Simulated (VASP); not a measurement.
Here is a VASP 6.6.1 calculation.

Contents of INCAR:

```
PREC = Accurate
ENCUT = 520
EDIFF = 1E-7
ISMEAR = 0
SIGMA = 0.05
LREAL = F
LASPH = T
NELM = 100
ALGO = Normal
ISIF = 2
LWAVE = F
LCHARG = F
GGA = PS
NBANDS = 29
```

The input KPOINTS:

```
regular mesh
0
Gamma
  6 6 6
```

File POSCAR:

```
KCdF3
1.0
    4.6009051657     -0.9201810331     -0.9201810331
   -0.9201810331      4.6009051657     -0.9201810331
   -0.9201810331     -0.9201810331      4.6009051657
K Cd F
1 1 3
Direct
    0.0000000000      0.0000000000      0.0000000000
    0.5000000000      0.5000000000      0.5000000000
    0.0000000000      0.5000000000      0.5000000000
    0.5000000000      0.0000000000      0.5000000000
    0.5000000000      0.5000000000      0.0000000000
```

Potentials or basis: VASP PAW PBE potentials, release 64 (K_sv, Cd, F).

The run is started by

```bash
$ cat potpaw_PBE.64/K_sv/POTCAR potpaw_PBE.64/Cd/POTCAR potpaw_PBE.64/F/POTCAR > POTCAR
$ mpirun -np 1 vasp_std > vasp.out
```

(1) Predict the band gap on the k mesh.

(2) Estimate the pressure.

Answers

(1) 1.16 eV, indirect (least direct gap 1.23 eV).

(2) -0.1 GPa.

Caveat: the PAW data sets were made with another functional, which shifts forces and pressure a little.

The PBEsol single point behind this (5 atoms in its input) needed 37 s on one MPI rank of Intel Xeon 6975P-C (Granite Rapids). The host was shared with other jobs.
